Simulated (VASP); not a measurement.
**ZrO2: cell size against the level of theory**

How close do the usual functionals, with and without dispersion, come to the cell of ZrO2? The levels: PBE, LDA, r2SCAN and PBE + D3(BJ). LASPH is on for some levels and off for others; the table marks which. The start is a cell from a database of measured crystal structures.

Main program and level: VASP 6.6.1; PBE; plane waves and PAW (Zr_sv, O), in the first sound run; inputs show where later runs differ.

### Step 1. The starting structure

Before any relaxation, the start is as follows. It takes space group Fm-3m (No. 225, cubic). The conventional cell has a = 5.090 Å, b = 5.090 Å, c = 5.090 Å, α = 90.00°, β = 90.00°, γ = 90.00°. Nearest to Zr lie 8 O at 2.20 Å. Nearest to O lie 4 Zr at 2.20 Å. Farther neighbours and most contacts between anions are not listed.

Coordinates:

```cif
data_structure
_symmetry_space_group_name_H-M 'Fm-3m'
_symmetry_Int_Tables_number 225
_cell_length_a 5.0900
_cell_length_b 5.0900
_cell_length_c 5.0900
_cell_angle_alpha 90.000
_cell_angle_beta 90.000
_cell_angle_gamma 90.000
_cell_volume 131.87
loop_
_atom_site_label
_atom_site_type_symbol
_atom_site_symmetry_multiplicity
_atom_site_Wyckoff_symbol
_atom_site_fract_x
_atom_site_fract_y
_atom_site_fract_z
_atom_site_occupancy
Zr1 Zr 4 a 0.00000 0.00000 0.00000 1
O1 O 8 c 0.25000 0.75000 0.75000 1
```

### Step 2. Relaxation with PBE

The start need not lie at this functional's minimum. ISIF = 3 frees volume, shape and positions, and EDIFFG sets the threshold on forces and stress at which the search stops. PBE, the usual starting point, adds the gradient of the density.

The input, INCAR:

```
SYSTEM = ZrO2
PREC = Accurate
ENCUT = 560
EDIFF = 1E-06
NELM = 100
ISMEAR = -1
SIGMA = 0.05
LREAL = .FALSE.
ALGO = Normal
GGA = PE
NBANDS = 18
LORBIT = 11
LWAVE = .FALSE.
LCHARG = .FALSE.
KPAR = 2
IBRION = 2
NSW = 60
ISIF = 3
EDIFFG = -0.01
```

The input, POSCAR:

```
ZrO2
1.0
    0.0000000000      2.5450000000      2.5450000000
    2.5450000000      0.0000000000      2.5450000000
    2.5450000000      2.5450000000      0.0000000000
Zr O
1 2
Direct
    0.0000000000      0.0000000000      0.0000000000
    0.2500000000      0.2500000000      0.2500000000
    0.7500000000      0.7500000000      0.7500000000
```

The input, KPOINTS:

```
Automatic mesh
0
Gamma
8 8 8
0 0 0
```

PAW data sets: Zr_sv and O (PBE family, release 64).

The run is started by

```console
mpirun -np 2 vasp_std
```

What it wrote:

```text
[banner, memory and clock lines left out]
running    2 mpi-ranks, on    1 nodes
 distrk:  each k-point on    1 cores,    2 groups
 distr:  one band on    1 cores,    1 groups

 POSCAR found type information on POSCAR ZrO
 POSCAR found :  2 types and       3 ions
 LDA part: xc-table for (Slater+PW92), standard interpolation
 POSCAR, INCAR and KPOINTS ok, starting setup
 FFT: planning ... GRIDC
 FFT: planning ... GRID_SOFT
 FFT: planning ... GRID
 WAVECAR not read
 entering main loop
       N       E                     dE             d eps       ncg     rms          rms(c)
DAV:   1     0.193132304004E+03    0.19313E+03   -0.15033E+04  1044   0.144E+03
DAV:   2    -0.249687342571E+02   -0.21810E+03   -0.21220E+03  1280   0.370E+02
DAV:   3    -0.345593367828E+02   -0.95906E+01   -0.95515E+01  1402   0.742E+01
DAV:   4    -0.348984526549E+02   -0.33912E+00   -0.33889E+00  1460   0.106E+01
DAV:   5    -0.349034325933E+02   -0.49799E-02   -0.49798E-02  1304   0.132E+00    0.242E+01
DAV:   6    -0.286259337788E+02    0.62775E+01   -0.25662E+01  1100   0.418E+01    0.851E+00
DAV:   7    -0.285907652349E+02    0.35169E-01   -0.13232E+00  1404   0.830E+00    0.664E+00
DAV:   8    -0.285634437510E+02    0.27321E-01   -0.21033E-01  1100   0.451E+00    0.746E-01
DAV:   9    -0.285606297259E+02    0.28140E-02   -0.23087E-02  1300   0.110E+00    0.408E-01
DAV:  10    -0.285620368455E+02   -0.14071E-02   -0.49471E-03  1128   0.720E-01    0.215E-01
DAV:  11    -0.285620686945E+02   -0.31849E-04   -0.17385E-03  1070   0.390E-01    0.196E-01
DAV:  12    -0.285619645942E+02    0.10410E-03   -0.33963E-04  1142   0.170E-01    0.118E-02
DAV:  13    -0.285619658938E+02   -0.12996E-05   -0.11123E-05  1320   0.289E-02    0.972E-03
DAV:  14    -0.285619660424E+02   -0.14860E-06   -0.23404E-06   958   0.116E-02
   1 F= -.28561966E+02 E0= -.28561966E+02  d E =-.285620E+02
 curvature:   0.00 expect dE= 0.000E+00 dE for cont linesearch  0.000E+00
 trial: gam= 0.00000 g(F)=  0.283E-47 g(S)=  0.314E-01 ort = 0.000E+00 (trialstep = 0.100E+01)
 search vector abs. value=  0.314E-01
 bond charge predicted
       N       E                     dE             d eps       ncg     rms          rms(c)
DAV:   1    -0.287687927287E+02   -0.20683E+00   -0.69207E+00  1134   0.251E+01    0.496E+00
DAV:   2    -0.285943354347E+02    0.17446E+00   -0.63364E-01  1246   0.643E+00    0.198E+00
DAV:   3    -0.285544362480E+02    0.39899E-01   -0.12471E-01  1362   0.291E+00    0.437E-01
DAV:   4    -0.285536132035E+02    0.82304E-03   -0.24034E-02  1564   0.101E+00    0.404E-01
DAV:   5    -0.285550349089E+02   -0.14217E-02   -0.10457E-03  1564   0.212E-01    0.230E-01
DAV:   6    -0.285562923883E+02   -0.12575E-02   -0.23494E-03  1672   0.256E-01    0.249E-02
DAV:   7    -0.285562896648E+02    0.27236E-05   -0.30588E-05  1152   0.402E-02    0.204E-02
DAV:   8    -0.285562901671E+02   -0.50232E-06   -0.71133E-06  1148   0.276E-02
   2 F= -.28556290E+02 E0= -.28556290E+02  d E =0.567588E-02
 trial-energy change:    0.005676  1 .order    0.005239   -0.031432    0.041910
 step:   0.4199(harm=  0.4286)  dis= 0.00000  next Energy=   -28.568532 (dE=-0.657E-02)
 bond charge predicted
       N       E                     dE             d eps       ncg     rms          rms(c)
DAV:   1    -0.286424869102E+02   -0.86197E-01   -0.23575E+00  1118   0.146E+01    0.297E+00
DAV:   2    -0.285800205234E+02    0.62466E-01   -0.20162E-01  1180   0.363E+00    0.111E+00
DAV:   3    -0.285674173339E+02    0.12603E-01   -0.44892E-02  1360   0.171E+00    0.256E-01
DAV:   4    -0.285674811757E+02   -0.63842E-04   -0.62331E-03  1622   0.509E-01    0.243E-01
DAV:   5    -0.285681011315E+02   -0.61996E-03   -0.43218E-04  1674   0.124E-01    0.122E-01
DAV:   6    -0.285684978263E+02   -0.39669E-03   -0.64081E-04  1668   0.132E-01    0.143E-02
DAV:   7    -0.285684966004E+02    0.12259E-05   -0.64786E-06  1112   0.191E-02    0.983E-03
DAV:   8    -0.285685001254E+02   -0.35249E-05   -0.19079E-06   644   0.146E-02    0.348E-03
DAV:   9    -0.285684998906E+02    0.23484E-06   -0.15467E-07   528   0.414E-03
   3 F= -.28568500E+02 E0= -.28568500E+02  d E =-.653385E-02
 curvature:  -0.21 expect dE=-0.797E-07 dE for cont linesearch -0.797E-07
 trial: gam= 0.00000 g(F)=  0.150E-49 g(S)=  0.372E-06 ort =-0.108E-03 (trialstep = 0.884E+00)
 search vector abs. value=  0.372E-06
 reached required accuracy - stopping structural energy minimisation
```

Elapsed: 11 s, on 2 MPI ranks of Intel Xeon 6975P-C (Granite Rapids), shared host; peak memory 0.31 GiB.

Lines that name or quote the potential files are left out of all logs, and their timing lines are given in words.

From OUTCAR (step 2):

```text
ion  position               nearest neighbor table
   1  0.000  0.000  0.000-   3 2.20   3 2.20   3 2.20   2 2.20   3 2.20   2 2.20   2 2.20   2 2.20

  LATTYP: Found a face centered cubic cell.
 ALAT       =     5.0900000000

 Subroutine GETGRP returns: Found 48 space group operations
 (whereof 48 operations were pure point group operations)

The static configuration has the point symmetry O_h .

 Found     29 irreducible k-points:

   k-points           NKPTS =     29   k-points in BZ     NKDIM =     29   number of bands    NBANDS=     18

   dimension x,y,z NGX =    28 NGY =   28 NGZ =   28
   dimension x,y,z NGXF=    56 NGYF=   56 NGZF=   56

   ENCUT  =  560.0 eV  41.16 Ry    6.42 a.u.   6.94  6.94  6.94*2*pi/ulx,y,z

   NELECT =      24.0000    total number of electrons

 k-points in reciprocal lattice and weights: Automatic mesh
   0.00000000  0.00000000  0.00000000       0.002
   0.12500000  0.00000000  0.00000000       0.016
   0.25000000  0.00000000  0.00000000       0.016
   0.37500000  0.00000000  0.00000000       0.016
   0.50000000  0.00000000  0.00000000       0.008
   0.12500000  0.12500000  0.00000000       0.012
   0.25000000  0.12500000  0.00000000       0.047
   0.37500000  0.12500000  0.00000000       0.047
   0.50000000  0.12500000  0.00000000       0.047
[...]
-0.37500000  0.50000000  0.12500000       0.023
  -0.25000000  0.50000000  0.25000000       0.012

 average (electrostatic) potential at core
       1 -76.1319       2 -66.6975       3 -66.6975

 E-fermi :   8.0616

 k-point     1 :       0.0000    0.0000    0.0000
  band No.  band energies     occupation
    ...
      8       1.9022      2.00000
      9       1.9022      2.00000
     10       6.5142      2.00000
     11       6.5142      2.00000
     12       6.5142      2.00000
     13      10.3463      0.00000
     14      10.3463      0.00000
     15      13.4980      0.00000
     16      16.2113      0.00000
     17      16.2113      0.00000
    ...

 k-point     2 :       0.1250    0.0000    0.0000
  band No.  band energies     occupation
    ...
      8       2.0495      2.00000
      9       2.3083      2.00000
     10       6.1475      2.00000
     11       6.2411      2.00000
     12       6.2411      2.00000
     13      10.6227      0.00000
     14      10.6227      0.00000
     15      13.9675      0.00000
     16      15.7126      0.00000
     17      15.9920      0.00000
    ...

 k-point     3 :       0.2500    0.0000    0.0000
  band No.  band energies     occupation
    ...
      8       2.4116      2.00000
      9       3.2692      2.00000
     10       5.4172      2.00000
     11       5.7587      2.00000
     12       5.7587      2.00000
     13      11.0203      0.00000
     14      11.0203      0.00000
     15      13.7452      0.00000
     16      15.5790      0.00000
     17      15.5790      0.00000
    ...

  Total       -0.0027768     -0.0027768     -0.0027768      0.0000000     -0.0000000      0.0000000
  in kB       -0.1327637     -0.1327637     -0.1327637      0.0000000     -0.0000000      0.0000000
  external PRESSURE =      -0.1327637 kB  Pullay stress =       0.0000000 kB

  energy-cutoff  :      560.00
  volume of cell :       33.51
      direct lattice vectors                 reciprocal lattice vectors
    -0.000000000  2.558869850  2.558869850    -0.195398762  0.195398762  0.195398762
     2.558869850  0.000000000  2.558869850     0.195398762 -0.195398762  0.195398762
     2.558869850  2.558869850 -0.000000000     0.195398762  0.195398762 -0.195398762

 POSITION                                       TOTAL-FORCE (eV/Angst)
 -----------------------------------------------------------------------------------
      0.00000      0.00000      0.00000        -0.000000     -0.000000     -0.000000
      1.27943      1.27943      1.27943        -0.000000     -0.000000     -0.000000
      3.83830      3.83830      3.83830         0.000000      0.000000      0.000000
 -----------------------------------------------------------------------------------
    total drift:                                0.000000      0.000000      0.000000

  FREE ENERGIE OF THE ION-ELECTRON SYSTEM (eV)
  ---------------------------------------------------
  free  energy   TOTEN  =       -28.5684998906 eV

  energy  without entropy=      -28.5684998905  energy(sigma->0) =      -28.56849989

 reached required accuracy - stopping structural energy minimisation

 total charge
# of ion       s       p       d       tot
------------------------------------------
    1        2.166   6.047   1.287   9.499
    2        1.561   3.529   0.000   5.091
    3        1.561   3.529   0.000   5.091
--------------------------------------------------
tot          5.288  13.106   1.287  19.680

[... 3 further parts left out ...]
```

The gap is read on the k-mesh alone, so it is an upper bound where the band edges lie off the mesh. The run keeps the 48 symmetry operations of its start, so it cannot find a distortion of lower symmetry.

Relaxation path:

| step | energy less that of the first step (eV) | largest force (eV/Å) | pressure (GPa) | volume (Å³) |
| --- | --- | --- | --- | --- |
| 1 | 0.0000 | 0.0000 | 3.92 | 32.97 |
| 2 | 0.0057 | 0.0000 | -5.03 | 34.27 |
| 3 | -0.0065 | 0.0000 | -0.01 | 33.51 |

| conventional cell, symmetrised | before | after | change |
| --- | --- | --- | --- |
| a (Å) | 5.090 | 5.118 | +0.5 % |
| b (Å) | 5.090 | 5.118 | +0.5 % |
| c (Å) | 5.090 | 5.118 | +0.5 % |
| volume (Å³/atom) | 10.99 | 11.17 | +1.6 % |

Final coordinates:

```cif
data_structure
_symmetry_space_group_name_H-M 'P 1'
_symmetry_Int_Tables_number 1
_cell_length_a 3.6188
_cell_length_b 3.6188
_cell_length_c 3.6188
_cell_angle_alpha 60.000
_cell_angle_beta 60.000
_cell_angle_gamma 60.000
_cell_volume 33.51
loop_
_atom_site_label
_atom_site_type_symbol
_atom_site_fract_x
_atom_site_fract_y
_atom_site_fract_z
_atom_site_occupancy
Zr1 Zr 0.00000 0.00000 0.00000 1
O2 O 0.25000 0.25000 0.25000 1
O3 O 0.75000 0.75000 0.75000 1
```

Numbers from this step:

```yaml
electrons: 24
bands: 18
irreducible_k_points: 29
symmetry_operations: 48
free_energy_toten: -28.57 eV
fermi_energy: 8.062 eV
pressure: -0.01328 GPa
metallic: no
valence_top_at_k: 0.5, 0.5, 0
conduction_bottom_at_k: 0, 0, 0
least_direct_gap_at_k: 0.5, 0.5, 0
scf_cycles_over_all_ionic_steps: 31
gap_on_the_k_mesh: 3.307 eV
least_direct_gap_on_the_k_mesh: 3.737 eV
```

It ends with forces that vanish by symmetry and a pressure of -0.01 GPa. The volume lies +1.6 % from that of the database's start. The conventional cell has a = 5.118 Å.

(Continued in part 2 of 2.)

[Lines on the potential files, build, host, timing and source positions are cut from VASP's logs without a mark.]

[Logs are printed without paths, hosts, clocks, repeated set-up lines and the standing remarks that a program may print on its own settings, such as how far it seeks lower states.]

[Hosts, paths, dates, database ids (printed as entryN), source tags and the programs' standing remarks are cut or masked in the printed files.]

[A measured line is paired with the nearest computed mode of its activity, which favours agreement.]

[In band tables of VASP the shares of atoms and orbitals are scaled to a sum of 1 inside the atoms' spheres.]
